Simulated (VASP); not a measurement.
# Mn2As2O7 (C2/m) in VASP: single point with PBE

Aim: the single point of Mn2As2O7 with PBE.

Everything below comes from runs of VASP 6.6.1. Logs are shortened: lines on timing, memory, paths and dates and some standing lists are left out, and cuts for length are marked.

## (1) The structure

The structure is monoclinic, space group C2/m (No. 12). Conventional cell: a = 6.760 Å, b = 8.775 Å, c = 4.811 Å, α = 90.00°, β = 102.72°, γ = 90.00°. As (site symmetry m) has 4 O at 1.67 to 1.70 Å as nearest neighbours. Mn (site symmetry 2) is surrounded by 6 O at 2.13 to 2.29 Å. O (site symmetry m) is surrounded by 1 As at 1.67 Å. O (site symmetry 2/m) has 2 As at 1.70 Å as nearest neighbours. O (site symmetry 1) is surrounded by 1 As at 1.67 Å.

## (2) Single point, PBE, collinear spin, typed start

INCAR

```
ALGO = Normal
EDIFF = 1E-7
ENCUT = 520
GGA = PE
ISIF = 2
ISMEAR = -5
ISPIN = 2
LASPH = T
LCHARG = F
LMAXMIX = 4
LORBIT = 11
LREAL = F
LWAVE = F
MAGMOM = 0 0 4.5 4.5 0 0 0 0 0 0 0
NBANDS = 54
NELM = 150
PREC = Accurate
SIGMA = 0.1
```

KPOINTS

```
k-points
0
Gamma
  4 4 4
```

POSCAR

```
Mn2As2O7
1.0
    3.3800928500      4.3876465400      0.0000000000
    3.3800928500     -4.3876465400      0.0000000000
    1.0595474100      0.0000000000     -4.6927939500
As Mn O
2 2 7
Direct
    0.7718800000      0.7718800000      0.4066000000
    0.2281200000      0.2281200000      0.5934000000
    0.6926900000      0.3073100000      0.0000000000
    0.3073100000      0.6926900000      0.0000000000
    0.6069000000      0.6069000000      0.7208000000
    0.3931000000      0.3931000000      0.2792000000
    0.0000000000      0.0000000000      0.5000000000
    0.6086000000      0.9260000000      0.2164000000
    0.0740000000      0.3914000000      0.7836000000
    0.3914000000      0.0740000000      0.7836000000
    0.9260000000      0.6086000000      0.2164000000
```

Potentials or basis: VASP PAW PBE potentials, release 64 (As, Mn_pv, O).

On the command line:

```
cat potpaw_PBE.64/As/POTCAR potpaw_PBE.64/Mn_pv/POTCAR potpaw_PBE.64/O/POTCAR > POTCAR
mpirun -np 1 vasp_std > vasp.out
```

OUTCAR:

```text
EDIFF = 1E-7
   ENCUT = 520
   GGA = PE
   ISIF = 2
   ISMEAR = -5
   ISPIN = 2
   LASPH = T
   LORBIT = 11
   LREAL = F
   NELM = 150
   PREC = Accurate

 ion  position               nearest neighbor table
   1  0.772  0.772  0.407-   5 1.67   8 1.67  11 1.67   7 1.70
   2  0.228  0.228  0.593-   6 1.67   9 1.67  10 1.67   7 1.70
   3  0.693  0.307  0.000-   8 2.13   9 2.13   5 2.18   6 2.18  10 2.29  11 2.29
   4  0.307  0.693  0.000-  10 2.13  11 2.13   5 2.18   6 2.18   8 2.29   9 2.29
   5  0.607  0.607  0.721-   1 1.67   3 2.18   4 2.18
   6  0.393  0.393  0.279-   2 1.67   3 2.18   4 2.18
   7  0.000  0.000  0.500-   1 1.70   2 1.70
   8  0.609  0.926  0.216-   1 1.67   3 2.13   4 2.29
   9  0.074  0.391  0.784-   2 1.67   3 2.13   4 2.29
  10  0.391  0.074  0.784-   2 1.67   4 2.13   3 2.29
  11  0.926  0.609  0.216-   1 1.67   4 2.13   3 2.29

  LATTYP: Found a base centered monoclinic cell.
 ALAT       =     6.7601857000
 B/A-ratio  =     1.2980846192
 C/A-ratio  =     0.7116550763
 COS(beta)  =    -0.2202379808

  Lattice vectors:

 A1 = (  -3.3800928500,  -4.3876465400,   0.0000000000)
 A2 = (  -3.3800928500,   4.3876465400,   0.0000000000)
 A3 = (   1.0595474100,   0.0000000000,  -4.6927939500)

Analysis of symmetry for initial positions (statically):
=====================================================================
 Subroutine PRICEL returns:
 Original cell was already a primitive cell.

 Routine SETGRP: Setting up the symmetry group for a
 base centered monoclinic supercell.

 Subroutine GETGRP returns: Found  4 space group operations
 (whereof  4 operations were pure point group operations)
 out of a pool of  4 trial point group operations.

The static configuration has the point symmetry C_2h.

Analysis of symmetry for dynamics (positions and initial velocities):
=====================================================================
 Subroutine PRICEL returns:
 Original cell was already a primitive cell.

 Routine SETGRP: Setting up the symmetry group for a
 base centered monoclinic supercell.

 Subroutine GETGRP returns: Found  4 space group operations
 (whereof  4 operations were pure point group operations)
 out of a pool of  4 trial point group operations.

The dynamic configuration has the point symmetry C_2h.

Analysis of structural, dynamic, and magnetic symmetry:
=====================================================================
 Subroutine PRICEL returns:
 Original cell was already a primitive cell.

 Routine SETGRP: Setting up the symmetry group for a
 base centered monoclinic supercell.

 Subroutine GETGRP returns: Found  4 space group operations
 (whereof  4 operations were pure point group operations)
 out of a pool of  4 trial point group operations.

The overall configuration has the point symmetry C_2h.

 Subroutine INISYM returns: Found  4 space group operations
 (whereof  4 operations are pure point group operations),
 and found     1 'primitive' translations

----------------------------------------------------------------------------------------

                                     Primitive cell

  volume of cell :     139.1944

  direct lattice vectors                    reciprocal lattice vectors
     3.380092850  4.387646540  0.000000000     0.147924931  0.113956308  0.033398755
     3.380092850 -4.387646540  0.000000000     0.147924931 -0.113956308  0.033398755
     1.059547410  0.000000000 -4.692793950     0.000000000  0.000000000 -0.213092672

  length of vectors
     5.538634293  5.538634293  4.810920470     0.189692652  0.189692652  0.213092672

  position of ions in fractional coordinates (direct lattice)
     0.771880000  0.771880000  0.406600000
     0.228120000  0.228120000  0.593400000
     0.692690000  0.307310000  0.000000000
     0.307310000  0.692690000  0.000000000
     0.606900000  0.606900000  0.720800000
     0.393100000  0.393100000  0.279200000
     0.000000000  0.000000000  0.500000000
     0.608600000  0.926000000  0.216400000
     0.074000000  0.391400000  0.783600000
     0.391400000  0.074000000  0.783600000
     0.926000000  0.608600000  0.216400000

  ion indices of the primitive-cell ions
   primitive index   ion index
                 1           1
                 2           2
                 3           3
                 4           4
                 5           5
                 6           6
                 7           7
                 8           8
                 9           9
                10          10
                11          11

----------------------------------------------------------------------------------------

 KPOINTS: k-points

Automatic generation of k-mesh.
 Grid dimensions read from file:
 generate k-points for:    4    4    4

 Generating k-lattice:

  Cartesian coordinates                     Fractional coordinates (reciprocal lattice)
     0.036981233  0.028489077  0.008349689     0.250000000  0.000000000  0.000000000
     0.036981233 -0.028489077  0.008349689     0.000000000  0.250000000  0.000000000
     0.000000000  0.000000000 -0.053273168     0.000000000  0.000000000  0.250000000

  Length of vectors
     0.047423163  0.047423163  0.053273168

  Shift w.r.t. Gamma in fractional coordinates (k-lattice)
     0.000000000  0.000000000  0.000000000

 TETIRR: Found    180 inequivalent tetrahedra from      384

 Subroutine IBZKPT returns following result:
 ===========================================

 Found     24 irreducible k-points:

 Following reciprocal coordinates:
            Coordinates               Weight
  0.000000  0.000000  0.000000      1.000000
  0.250000  0.000000 -0.000000      4.000000
  0.500000  0.000000 -0.000000      2.000000
  0.250000  0.250000 -0.000000      2.000000
  0.500000  0.250000 -0.000000      4.000000
 -0.250000  0.250000  0.000000      2.000000
[... 16 lines left out ...]
 -0.250000  0.250000  0.500000      2.000000
  0.500000  0.500000  0.500000      1.000000
   k-points           NKPTS =     24   k-points in BZ     NKDIM =     24   number of bands    NBANDS=     54
   number of dos      NEDOS =    301   number of ions     NIONS =     11
   total plane-waves  NPLWV =  63504
   dimension x,y,z NGX =    42 NGY =   42 NGZ =   36
   dimension x,y,z NGXF=    84 NGYF=   84 NGZF=   72
   ions per type =               2   2   7
   NGX,Y,Z   is equivalent  to a cutoff of  12.61, 12.61, 12.44 a.u.
   NGXF,Y,Z  is equivalent  to a cutoff of  25.21, 25.21, 24.88 a.u.
 SYSTEM =  unknown system
   PREC   = accura    normal or accurate (medium, high low for compatibility)
   ISTART =      0    job   : 0-new  1-cont  2-samecut
   ICHARG =      2    charge: 1-file 2-atom 10-const
   ISPIN  =      2    spin polarized calculation?
   LNONCOLLINEAR =      F non collinear calculations
   LSORBIT =      F    spin-orbit coupling
   LASPH  =      T    aspherical Exc in radial PAW
   ENCUT  =  520.0 eV  38.22 Ry    6.18 a.u.  10.30 10.30  8.95*2*pi/ulx,y,z
   NELM   =    150;   NELMIN=  2; NELMDL= -5     # of ELM steps
   EDIFF  = 0.1E-06   stopping-criterion for ELM
   LREAL  =      F    real-space projection
   EDIFFG = 0.1E-05   stopping-criterion for IOM
   NSW    =      0    number of steps for IOM
   IBRION =     -1    ionic relax: 0-MD 1-quasi-New 2-CG
   NFREE  =      0    steps in history (QN), initial steepest desc. (CG)
   ISIF   =      2    stress and relaxation
   ISYM   =      2    0-nonsym 1-usesym 2-fastsym
   POTIM  = 0.5000    time-step for ionic-motion
   TEBEG  =    0.0;   TEEND  =   0.0 temperature during run
   PSTRESS=    0.0 pullay stress
   NELECT =      78.0000    total number of electrons
   NUPDOWN=      -1.0000    fix difference up-down
   EMIN   =  10.00;   EMAX   =-10.00  energy-range for DOS
   EFERMI =   0.00;   METHOD = LEGACY
   ISMEAR =    -5;   SIGMA  =   0.10  broadening in eV -4-tet -1-fermi 0-gaus
   EFERMI_NEDOS =   21; number of points for ismear=-14 and -15
   IALGO  =     38    algorithm
   IMIX   =      4    mixing-type and parameters
     AMIX     =   0.40;   BMIX     =  1.00
     AMIX_MAG =   1.60;   BMIX_MAG =  1.00
  volume/ion in A,a.u.               =      12.65        85.39
  Fermi-wavevector in a.u.,A,eV,Ry     =   1.349685  2.550535 24.785051  1.821650
  Thomas-Fermi vector in A             =   2.477252
   LORBIT       =     11    0 simple, 1 ext, 2 COOP (PROOUT), +10 PAW based schemes
   GGA     = PE    functional components
   LHFCALC =     F    Hartree Fock is set to
   AEXX    =    0.0000 exact exchange contribution
   IVDW    =     0    specifies the selected vdW correction
   LEPSILON=     F    determine dielectric tensor
   LRPA    =     F    only Hartree local field effects (RPA)
 spin polarized calculation
 Fermi weights with tetrahedron method with Bloechl corrections
  energy-cutoff  :      520.00
  volume of cell :      139.19
 maximum number of plane-waves:      3764
 NGX is ok and might be reduce to    42
   NGX = 21   NGY = 21   NGZ = 17

 number of electron      77.9999994 magnetization       9.9999745

 number of electron      77.9999994 magnetization      10.0000012

 Free energy of the ion-electron system (eV)
  ---------------------------------------------------
  ext. energy  EPLUGINS =         0.00000000
  ---------------------------------------------------
  free energy    TOTEN  =       -76.09166724 eV

  energy without entropy =      -76.09166724  energy(sigma->0) =      -76.09166724

 E-fermi :   4.5701     XC(G=0): -10.0906

 val. band max:        4.4211227844   @ k =   0.0000   0.0000   0.5000
 cond. band min:       5.0416387447   @ k =   0.0000   0.0000   0.0000
 fundamental gap:      0.6205159603
 Fermi energy:         4.5701075180

 spin component 1

 k-point     1 :       0.0000    0.0000    0.0000
  band No.  band energies     occupation
      1     -45.5481      1.00000
      2     -45.5478      1.00000
      3     -45.5043      1.00000
      4     -45.4969      1.00000
      5     -45.4717      1.00000
      6     -45.4662      1.00000
[... 43 lines left out ...]
     50      10.7183      0.00000
     51      11.1488      0.00000
[... 1240 lines left out ...]
     50      10.8492      0.00000
     51      11.0132      0.00000
 Fermi energy:         4.5701075180

 spin component 2

 k-point     1 :       0.0000    0.0000    0.0000
  band No.  band energies     occupation
      1     -40.6736      1.00000
      2     -40.6734      1.00000
      3     -40.6328      1.00000
      4     -40.6225      1.00000
      5     -40.5959      1.00000
      6     -40.5881      1.00000
[... 43 lines left out ...]
     50      11.0993      0.00000
     51      11.7214      0.00000
[... 1240 lines left out ...]
     50      11.0793      0.00000
     51      11.5150      0.00000
 [bands above 51 left out]

------------------------ aborting loop because EDIFF is reached ----------------------------------------

  FORCE on cell =-STRESS in cart. coord.  units (eV):
  Direction    XX          YY          ZZ          XY          YZ          ZX
  --------------------------------------------------------------------------------------
  -------------------------------------------------------------------------------------
  Total        7.8532107      7.8745158      8.6181869      0.0000000      0.0000000     -0.1663849
  in kB       90.3932680     90.6384965     99.1984173      0.0000000      0.0000000     -1.9151498
  external PRESSURE =      93.4100606 kB  Pullay stress =       0.0000000 kB

 VOLUME and BASIS-vectors are now :
 -----------------------------------------------------------------------------
  energy-cutoff  :      520.00
  volume of cell :      139.19
      direct lattice vectors                 reciprocal lattice vectors
     3.380092850  4.387646540  0.000000000     0.147924931  0.113956308  0.033398755
     3.380092850 -4.387646540  0.000000000     0.147924931 -0.113956308  0.033398755
     1.059547410  0.000000000 -4.692793950     0.000000000  0.000000000 -0.213092672

 POSITION                                       TOTAL-FORCE (eV/Angst)
 -----------------------------------------------------------------------------------
      5.64886      0.00000     -1.90809        -0.527354     -0.000000      0.255011
      2.17087      0.00000     -2.78470         0.527354     -0.000000     -0.255011
      3.38009      1.69091      0.00000         0.000000     -0.004259      0.000000
      3.38009     -1.69091      0.00000         0.000000      0.004259      0.000000
      4.86648      0.00000     -3.38257        -0.723519     -0.000000     -1.433390
      2.95325      0.00000     -1.31023         0.723519     -0.000000      1.433390
      0.52977      0.00000     -2.34640         0.000000     -0.000000      0.000000
      5.41638     -1.39264     -1.01552        -0.193175     -1.274609      0.859029
      2.40336     -1.39264     -3.67727         0.193175     -1.274609     -0.859029
      2.40336      1.39264     -3.67727         0.193175      1.274609     -0.859029
      5.41638      1.39264     -1.01552        -0.193175      1.274609      0.859029
 -----------------------------------------------------------------------------------
    total drift:                                0.000000     -0.000000     -0.000000

  FREE ENERGIE OF THE ION-ELECTRON SYSTEM (eV)
  ---------------------------------------------------
  free  energy   TOTEN  =       -76.0916672358 eV

  energy  without entropy=      -76.0916672358  energy(sigma->0) =      -76.09166724

 total charge

# of ion       s       p       d       tot
------------------------------------------
    1        1.082   1.478   0.470   3.030
    2        1.082   1.478   0.470   3.030
    3        0.176   6.154   4.925  11.255
    4        0.176   6.154   4.925  11.255
    5        1.570   3.520   0.000   5.090
    6        1.570   3.520   0.000   5.090
    7        1.550   3.648   0.000   5.198
    8        1.570   3.501   0.000   5.071
    9        1.570   3.501   0.000   5.071
   10        1.570   3.501   0.000   5.071
   11        1.570   3.501   0.000   5.071
--------------------------------------------------
tot         13.487  39.958  10.789  64.234

 magnetization (x)

# of ion       s       p       d       tot
------------------------------------------
    1        0.016   0.021   0.008   0.044
    2        0.016   0.021   0.008   0.044
    3        0.024   0.024   4.457   4.506
    4        0.024   0.024   4.457   4.506
    5        0.012   0.045   0.000   0.057
    6        0.012   0.045   0.000   0.057
    7        0.004   0.009   0.000   0.013
    8        0.010   0.045   0.000   0.056
    9        0.010   0.045   0.000   0.056
   10        0.010   0.045   0.000   0.056
   11        0.010   0.045   0.000   0.056
--------------------------------------------------
tot          0.150   0.371   8.930   9.452
```

It took 4.2 min on 1 thread of Intel Xeon 6975P-C (Granite Rapids), shared host; peak memory 0.44 GiB.

What came out:

- Free energy: -76.0917 eV
- Pressure: 9.3 GPa
- Largest force: 1.606 eV/Å
- Band gap on the k mesh: 0.62 eV, indirect (least direct gap 0.96 eV)
- Net moment: 10.00 μB per cell
- Site moments: As +0.04; Mn +4.51; O +0.06, +0.01 μB
- Valence electrons inside the program's atomic spheres: As 3.03; Mn 11.26; O 5.09, 5.20, 5.07

Forces on the atoms (eV/Å):
```
As  -0.527  0.000  0.255
As   0.527  0.000 -0.255
Mn   0.000 -0.004  0.000
Mn   0.000  0.004  0.000
O   -0.724  0.000 -1.433
O    0.724  0.000  1.433
O    0.000  0.000  0.000
O   -0.193 -1.275  0.859
O    0.193 -1.275 -0.859
O    0.193  1.275 -0.859
O   -0.193  1.275  0.859
```

Stress tensor (GPa, compression positive):
```
 9.04  0.00 -0.19
 0.00  9.06  0.00
-0.19  0.00  9.92
```

Levels at points of the mesh, in eV from the valence-band top:
Spin up:
| k point | band 40 | band 41 | band 42 | band 43 | band 44 | band 45 | band 46 | band 47 | band 48 | band 49 |
| --- | --- | --- | --- | --- | --- | --- | --- | --- | --- | --- |
| (0.00, 0.00, 0.00) | -1.44 | -1.12 | -1.08 | -0.81 | -0.34 | 0.62 | 4.74 | 4.93 | 5.42 | 5.58 |
| (0.50, 0.00, 0.00) | -1.36 | -1.16 | -0.86 | -0.47 | -0.39 | 2.67 | 3.20 | 4.68 | 5.65 | 5.71 |
| (0.50, 0.50, 0.00) | -1.57 | -1.19 | -0.42 | -0.41 | -0.20 | 2.70 | 3.72 | 4.92 | 5.14 | 5.62 |
| (0.00, 0.00, 0.50) | -1.55 | -1.00 | -0.54 | -0.45 | 0.00 | 2.62 | 3.43 | 5.10 | 5.58 | 6.07 |
| (0.50, 0.00, 0.50) | -1.66 | -1.21 | -0.80 | -0.52 | -0.41 | 2.84 | 3.69 | 5.00 | 5.37 | 6.13 |
| (0.50, 0.50, 0.50) | -1.51 | -1.32 | -1.13 | -0.65 | -0.42 | 2.52 | 3.63 | 4.57 | 6.17 | 6.42 |
Spin down:
| k point | band 32 | band 33 | band 34 | band 35 | band 36 | band 37 |
| --- | --- | --- | --- | --- | --- | --- |
| (0.00, 0.00, 0.00) | -3.07 | -3.04 | -2.64 | 1.02 | 2.13 | 2.23 |
| (0.50, 0.00, 0.00) | -3.23 | -3.12 | -2.92 | 1.73 | 2.03 | 2.38 |
| (0.50, 0.50, 0.00) | -3.31 | -3.03 | -2.88 | 1.70 | 2.12 | 2.12 |
| (0.00, 0.00, 0.50) | -3.09 | -2.84 | -2.62 | 1.95 | 2.20 | 2.25 |
| (0.50, 0.00, 0.50) | -3.09 | -3.03 | -2.88 | 1.72 | 2.18 | 2.21 |
| (0.50, 0.50, 0.50) | -3.06 | -2.86 | -2.85 | 2.01 | 2.07 | 2.26 |

Caveat: forces of over 1 eV/Å show positions far from the minimum, so gaps and moduli don't describe the material at rest. A k mesh can miss the band edges.
